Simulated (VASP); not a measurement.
# InPd: molecular dynamics

Wanted: temperature and structure of InPd along a short trajectory. The start is a computed cell from the Materials Project.

Program: VASP 6.6.1. Level of theory: PBE; plane waves and PAW (In, Pd). Results are calculated unless marked as measured.

## Step 1: The structure

Symmetry: Pm-3m, No. 221, cubic system. Conventional cell: a = 3.272 Å, b = 3.272 Å, c = 3.272 Å, α = 90.00°, β = 90.00°, γ = 90.00°. In has 8 Pd at 2.83 Å nearest. Nearest to Pd lie 8 In at 2.83 Å. Farther neighbours are not listed.

## Step 2: Relax the host

The later steps need the crystal at this functional's own lattice; a raised cutoff keeps the stress reliable while the cell changes.

The input, INCAR:

```
SYSTEM = InPd
PREC = Accurate
ENCUT = 350
EDIFF = 1E-06
NELM = 120
ISMEAR = 1
SIGMA = 0.15
LREAL = .FALSE.
ALGO = Normal
GGA = PE
NBANDS = 12
LASPH = .TRUE.
LORBIT = 11
LWAVE = .FALSE.
LCHARG = .FALSE.
KPAR = 4
IBRION = 2
NSW = 40
ISIF = 3
EDIFFG = -0.02
POTIM = 0.4
```

The input, POSCAR:

```
InPd
1.0
    3.2718847800      0.0000000000      0.0000000000
    0.0000000000      3.2718847800      0.0000000000
    0.0000000000      0.0000000000      3.2718847800
In Pd
1 1
Direct
    0.0000000000      0.0000000000      0.0000000000
    0.5000000000      0.5000000000      0.5000000000
```

The input, KPOINTS:

```
Automatic mesh
0
Gamma
10 10 10
0 0 0
```

PAW data sets: In and Pd (PBE family, release 64).

The run is started by

```console
> mpirun -np 4 vasp_std
```

Output:

```text
[banner, memory and clock lines left out]
running    4 mpi-ranks, on    1 nodes
 distrk:  each k-point on    1 cores,    4 groups
 distr:  one band on    1 cores,    1 groups

 POSCAR found type information on POSCAR InPd
 POSCAR found :  2 types and       2 ions
 LDA part: xc-table for (Slater+PW92), standard interpolation
 POSCAR, INCAR and KPOINTS ok, starting setup
 FFT: planning ... GRIDC
 FFT: planning ... GRID_SOFT
 FFT: planning ... GRID
 WAVECAR not read
 entering main loop
       N       E                     dE             d eps       ncg     rms          rms(c)
DAV:   1     0.394153212418E+02    0.39415E+02   -0.45633E+03  1400   0.661E+02
DAV:   2    -0.816530131120E+01   -0.47581E+02   -0.44812E+02  1524   0.153E+02
DAV:   3    -0.900342749371E+01   -0.83813E+00   -0.83647E+00  1628   0.208E+01
DAV:   4    -0.900772857297E+01   -0.43011E-02   -0.43006E-02  1468   0.162E+00
DAV:   5    -0.900779978426E+01   -0.71211E-04   -0.71211E-04  1580   0.222E-01    0.640E+00
DAV:   6    -0.886228055222E+01    0.14552E+00   -0.34260E-01  1436   0.528E+00    0.334E+00
DAV:   7    -0.880402337702E+01    0.58257E-01   -0.78309E-02  1392   0.190E+00    0.155E+00
DAV:   8    -0.878319193543E+01    0.20831E-01   -0.26968E-02  1448   0.140E+00    0.407E-01
DAV:   9    -0.878310997534E+01    0.81960E-04   -0.45462E-04  1420   0.127E-01    0.961E-02
DAV:  10    -0.878306299810E+01    0.46977E-04   -0.90590E-05  1424   0.437E-02    0.136E-02
DAV:  11    -0.878306181521E+01    0.11829E-05   -0.30101E-06  1548   0.144E-02    0.431E-03
DAV:  12    -0.878306175920E+01    0.56010E-07   -0.17520E-07   756   0.370E-03
   1 F= -.87830618E+01 E0= -.87825484E+01  d E =-.878306E+01
 curvature:   0.00 expect dE= 0.000E+00 dE for cont linesearch  0.000E+00
 trial: gam= 0.00000 g(F)=  0.000E+00 g(S)=  0.253E-01 ort = 0.000E+00 (trialstep = 0.100E+01)
 search vector abs. value=  0.253E-01
 bond charge predicted
       N       E                     dE             d eps       ncg     rms          rms(c)
DAV:   1    -0.903171153787E+01   -0.24865E+00   -0.37798E+00  1408   0.195E+01    0.335E+00
DAV:   2    -0.882044952728E+01    0.21126E+00   -0.20508E+00  1412   0.123E+01    0.133E+00
DAV:   3    -0.879079978686E+01    0.29650E-01   -0.15558E-01  1372   0.324E+00    0.506E-01
DAV:   4    -0.878845024862E+01    0.23495E-02   -0.52311E-03  1456   0.485E-01    0.124E-01
DAV:   5    -0.878849474414E+01   -0.44496E-04   -0.16131E-04  1504   0.829E-02    0.663E-02
DAV:   6    -0.878851592012E+01   -0.21176E-04   -0.19496E-05  1436   0.323E-02    0.526E-03
DAV:   7    -0.878851538203E+01    0.53809E-06   -0.94450E-07  1156   0.618E-03
   2 F= -.87885154E+01 E0= -.87879617E+01  d E =-.545362E-02
 trial-energy change:   -0.005454  1 .order   -0.006179   -0.025254    0.012897
 step:   0.6355(harm=  0.6620)  dis= 0.00000  next Energy=    -8.790901 (dE=-0.784E-02)
 bond charge predicted
       N       E                     dE             d eps       ncg     rms          rms(c)
DAV:   1    -0.882395274723E+01   -0.35437E-01   -0.50366E-01  1408   0.704E+00    0.125E+00
DAV:   2    -0.879678071664E+01    0.27172E-01   -0.31500E-01  1412   0.467E+00    0.507E-01
DAV:   3    -0.879120895957E+01    0.55718E-02   -0.25914E-02  1368   0.138E+00    0.133E-01
DAV:   4    -0.879089107393E+01    0.31789E-03   -0.13557E-03  1432   0.179E-01    0.371E-02
DAV:   5    -0.879086996035E+01    0.21114E-04   -0.14122E-04  1376   0.955E-02    0.299E-02
DAV:   6    -0.879087219678E+01   -0.22364E-05   -0.30680E-06  1480   0.116E-02    0.187E-02
DAV:   7    -0.879087550784E+01   -0.33111E-05   -0.25379E-06  1348   0.975E-03    0.107E-03
DAV:   8    -0.879087547753E+01    0.30309E-07   -0.91760E-08   696   0.284E-03
   3 F= -.87908755E+01 E0= -.87903433E+01  d E =-.781372E-02
 curvature:  -0.33 expect dE=-0.296E-06 dE for cont linesearch -0.296E-06
 trial: gam=-0.00594 g(F)=  0.205E-65 g(S)=  0.901E-06 ort = 0.151E-03 (trialstep = 0.927E+00)
 search vector abs. value=  0.132E-09
 reached required accuracy - stopping structural energy minimisation
```

Run time: 5.2 s. Hardware: 4 MPI ranks of Intel Xeon 6975P-C (Granite Rapids), shared host; peak memory 0.57 GiB.

Lines that name or quote the potential files are left out of all logs, and their timing lines are given in words.

OUTCAR, selected parts (step 2):

```text
ion  position               nearest neighbor table
   1  0.000  0.000  0.000-   2 2.83   2 2.83   2 2.83   2 2.83   2 2.83   2 2.83   2 2.83   2 2.83

  LATTYP: Found a simple cubic cell.
 ALAT       =     3.2718847800

 Subroutine GETGRP returns: Found 48 space group operations
 (whereof 48 operations were pure point group operations)

The static configuration has the point symmetry O_h .

 Found     56 irreducible k-points:

   k-points           NKPTS =     56   k-points in BZ     NKDIM =     56   number of bands    NBANDS=     12

   dimension x,y,z NGX =    20 NGY =   20 NGZ =   20
   dimension x,y,z NGXF=    40 NGYF=   40 NGZF=   40

   ENCUT  =  350.0 eV  25.72 Ry    5.07 a.u.   4.99  4.99  4.99*2*pi/ulx,y,z

   NELECT =      13.0000    total number of electrons

 k-points in reciprocal lattice and weights: Automatic mesh
   0.00000000  0.00000000  0.00000000       0.001
   0.10000000  0.00000000  0.00000000       0.006
   0.20000000  0.00000000  0.00000000       0.006
   0.30000000  0.00000000  0.00000000       0.006
   0.40000000  0.00000000  0.00000000       0.006
   0.50000000  0.00000000  0.00000000       0.003
   0.10000000  0.10000000  0.00000000       0.012
   0.20000000  0.10000000  0.00000000       0.024
   0.30000000  0.10000000  0.00000000       0.024
[...]
0.50000000  0.50000000  0.40000000       0.006
   0.50000000  0.50000000  0.50000000       0.001

 average (electrostatic) potential at core
       1 -34.3099       2 -72.3475

 E-fermi :   8.4310

 k-point     1 :       0.0000    0.0000    0.0000
  band No.  band energies     occupation
    ...
      2       4.5715      2.00000
      3       4.5715      2.00000
      4       6.0833      2.00000
      5       6.0833      2.00000
      6       6.0833      2.00000
      7      12.5138      0.00000
      8      12.5138      0.00000
      9      12.5138      0.00000
     10      17.4622      0.00000
     11      18.3381      0.00000
    ...

 k-point     2 :       0.1000    0.0000    0.0000
  band No.  band energies     occupation
    ...
      2       4.5769      2.00000
      3       4.5971      2.00000
      4       5.9721      2.00000
      5       5.9721      2.00000
      6       6.0777      2.00000
      7      11.4643      0.00000
      8      12.8210      0.00000
      9      12.8210      0.00000
     10      17.7989      0.00000
     11      18.2868      0.00000
    ...

 k-point     3 :       0.2000    0.0000    0.0000
  band No.  band energies     occupation
    ...
      2       4.5910      2.00000
      3       4.6026      2.00000
      4       5.7090      2.00000
      5       5.7090      2.00000
      6       6.0627      2.00000
      7       9.6278     -0.00000
      8      13.6679      0.00000
      9      13.6679      0.00000
     10      17.9344      0.00000
     11      18.1457      0.00000
    ...

  Total        0.0039451      0.0039451      0.0039451      0.0000000      0.0000000     -0.0000000
  in kB        0.1761401      0.1761401      0.1761401      0.0000000      0.0000000     -0.0000000
  external PRESSURE =       0.1761401 kB  Pullay stress =       0.0000000 kB

  energy-cutoff  :      350.00
  volume of cell :       35.88
      direct lattice vectors                 reciprocal lattice vectors
     3.298387679 -0.000000000 -0.000000000     0.303178431  0.000000000 -0.000000000
    -0.000000000  3.298387679 -0.000000000     0.000000000  0.303178431 -0.000000000
     0.000000000  0.000000000  3.298387679     0.000000000  0.000000000  0.303178431

 POSITION                                       TOTAL-FORCE (eV/Angst)
 -----------------------------------------------------------------------------------
      0.00000      0.00000      0.00000         0.000000      0.000000      0.000000
      1.64919      1.64919      1.64919        -0.000000     -0.000000      0.000000
 -----------------------------------------------------------------------------------
    total drift:                               -0.000000      0.000000     -0.000000

  FREE ENERGIE OF THE ION-ELECTRON SYSTEM (eV)
  ---------------------------------------------------
  free  energy   TOTEN  =        -8.7908754775 eV

  energy  without entropy=       -8.7892788444  energy(sigma->0) =       -8.79034327

 reached required accuracy - stopping structural energy minimisation

 total charge
# of ion       s       p       d       tot
------------------------------------------
    1        1.174   1.391   0.234   2.800
    2        0.415   0.388   8.637   9.440
--------------------------------------------------
tot          1.589   1.779   8.872  12.240

[... 3 further parts left out ...]
```

CONTCAR:

```
InPd
   1.00000000000000
     3.2983876788250335   -0.0000000000000000   -0.0000000000000000
    -0.0000000000000000    3.2983876788250335   -0.0000000000000000
     0.0000000000000000    0.0000000000000000    3.2983876788250335
  In              Pd
     1     1
Direct
     0.0000000000000000    0.0000000000000000    0.0000000000000000
     0.5000000000000000    0.5000000000000000    0.5000000000000000
```

This run has no spin polarisation. Its electron count is odd, so without a moment it is a metal by construction. The data set In keeps the semicore shell frozen, which is cheaper and a little less accurate. The run keeps the 48 symmetry operations of its start, so it cannot find a distortion of lower symmetry.

Relaxation path:

```
step  energy less that of the first step (eV)  largest force (eV/Å)  pressure (GPa)  volume (Å³)
   1                                   0.0000                0.0000            3.02        35.03
   2                                  -0.0055                0.0000           -1.49        36.38
   3                                  -0.0078                0.0000            0.02        35.88
```

```
conventional cell, symmetrised  before  after  change
                         a (Å)   3.272  3.298  +0.8 %
                         b (Å)   3.272  3.298  +0.8 %
                         c (Å)   3.272  3.298  +0.8 %
              volume (Å³/atom)   17.51  17.94  +2.4 %
```

The relaxed structure:

```cif
data_structure
_symmetry_space_group_name_H-M 'P 1'
_symmetry_Int_Tables_number 1
_cell_length_a 3.2984
_cell_length_b 3.2984
_cell_length_c 3.2984
_cell_angle_alpha 90.000
_cell_angle_beta 90.000
_cell_angle_gamma 90.000
_cell_volume 35.88
loop_
_atom_site_label
_atom_site_type_symbol
_atom_site_fract_x
_atom_site_fract_y
_atom_site_fract_z
_atom_site_occupancy
In1 In 0.00000 0.00000 0.00000 1
Pd2 Pd 0.50000 0.50000 0.50000 1
```

This step gave:

* electronic cycles: 27
* electrons: 13
* free energy (TOTEN): -8.791 eV
* energy at zero smearing: -8.790 eV
* Fermi energy: 8.431 eV
* labelled metallic, from the levels on this mesh: yes

The run ended after 3 ionic steps, 0.008 eV below its first step, once forces and stress met EDIFFG = -0.02.

(Part 1 of 3 ends here.)

[Lines on the potential files, build, host, timing and source positions are cut from VASP's logs without a mark.]

[Logs are printed without paths, hosts, clocks, repeated set-up lines and the standing remarks that a program may print on its own settings, such as how far it seeks lower states.]

[Hosts, paths, dates, database ids (printed as entryN), source tags and the programs' standing remarks are cut or masked in the printed files.]

[Runs that stopped without an error message from VASP are left out.]
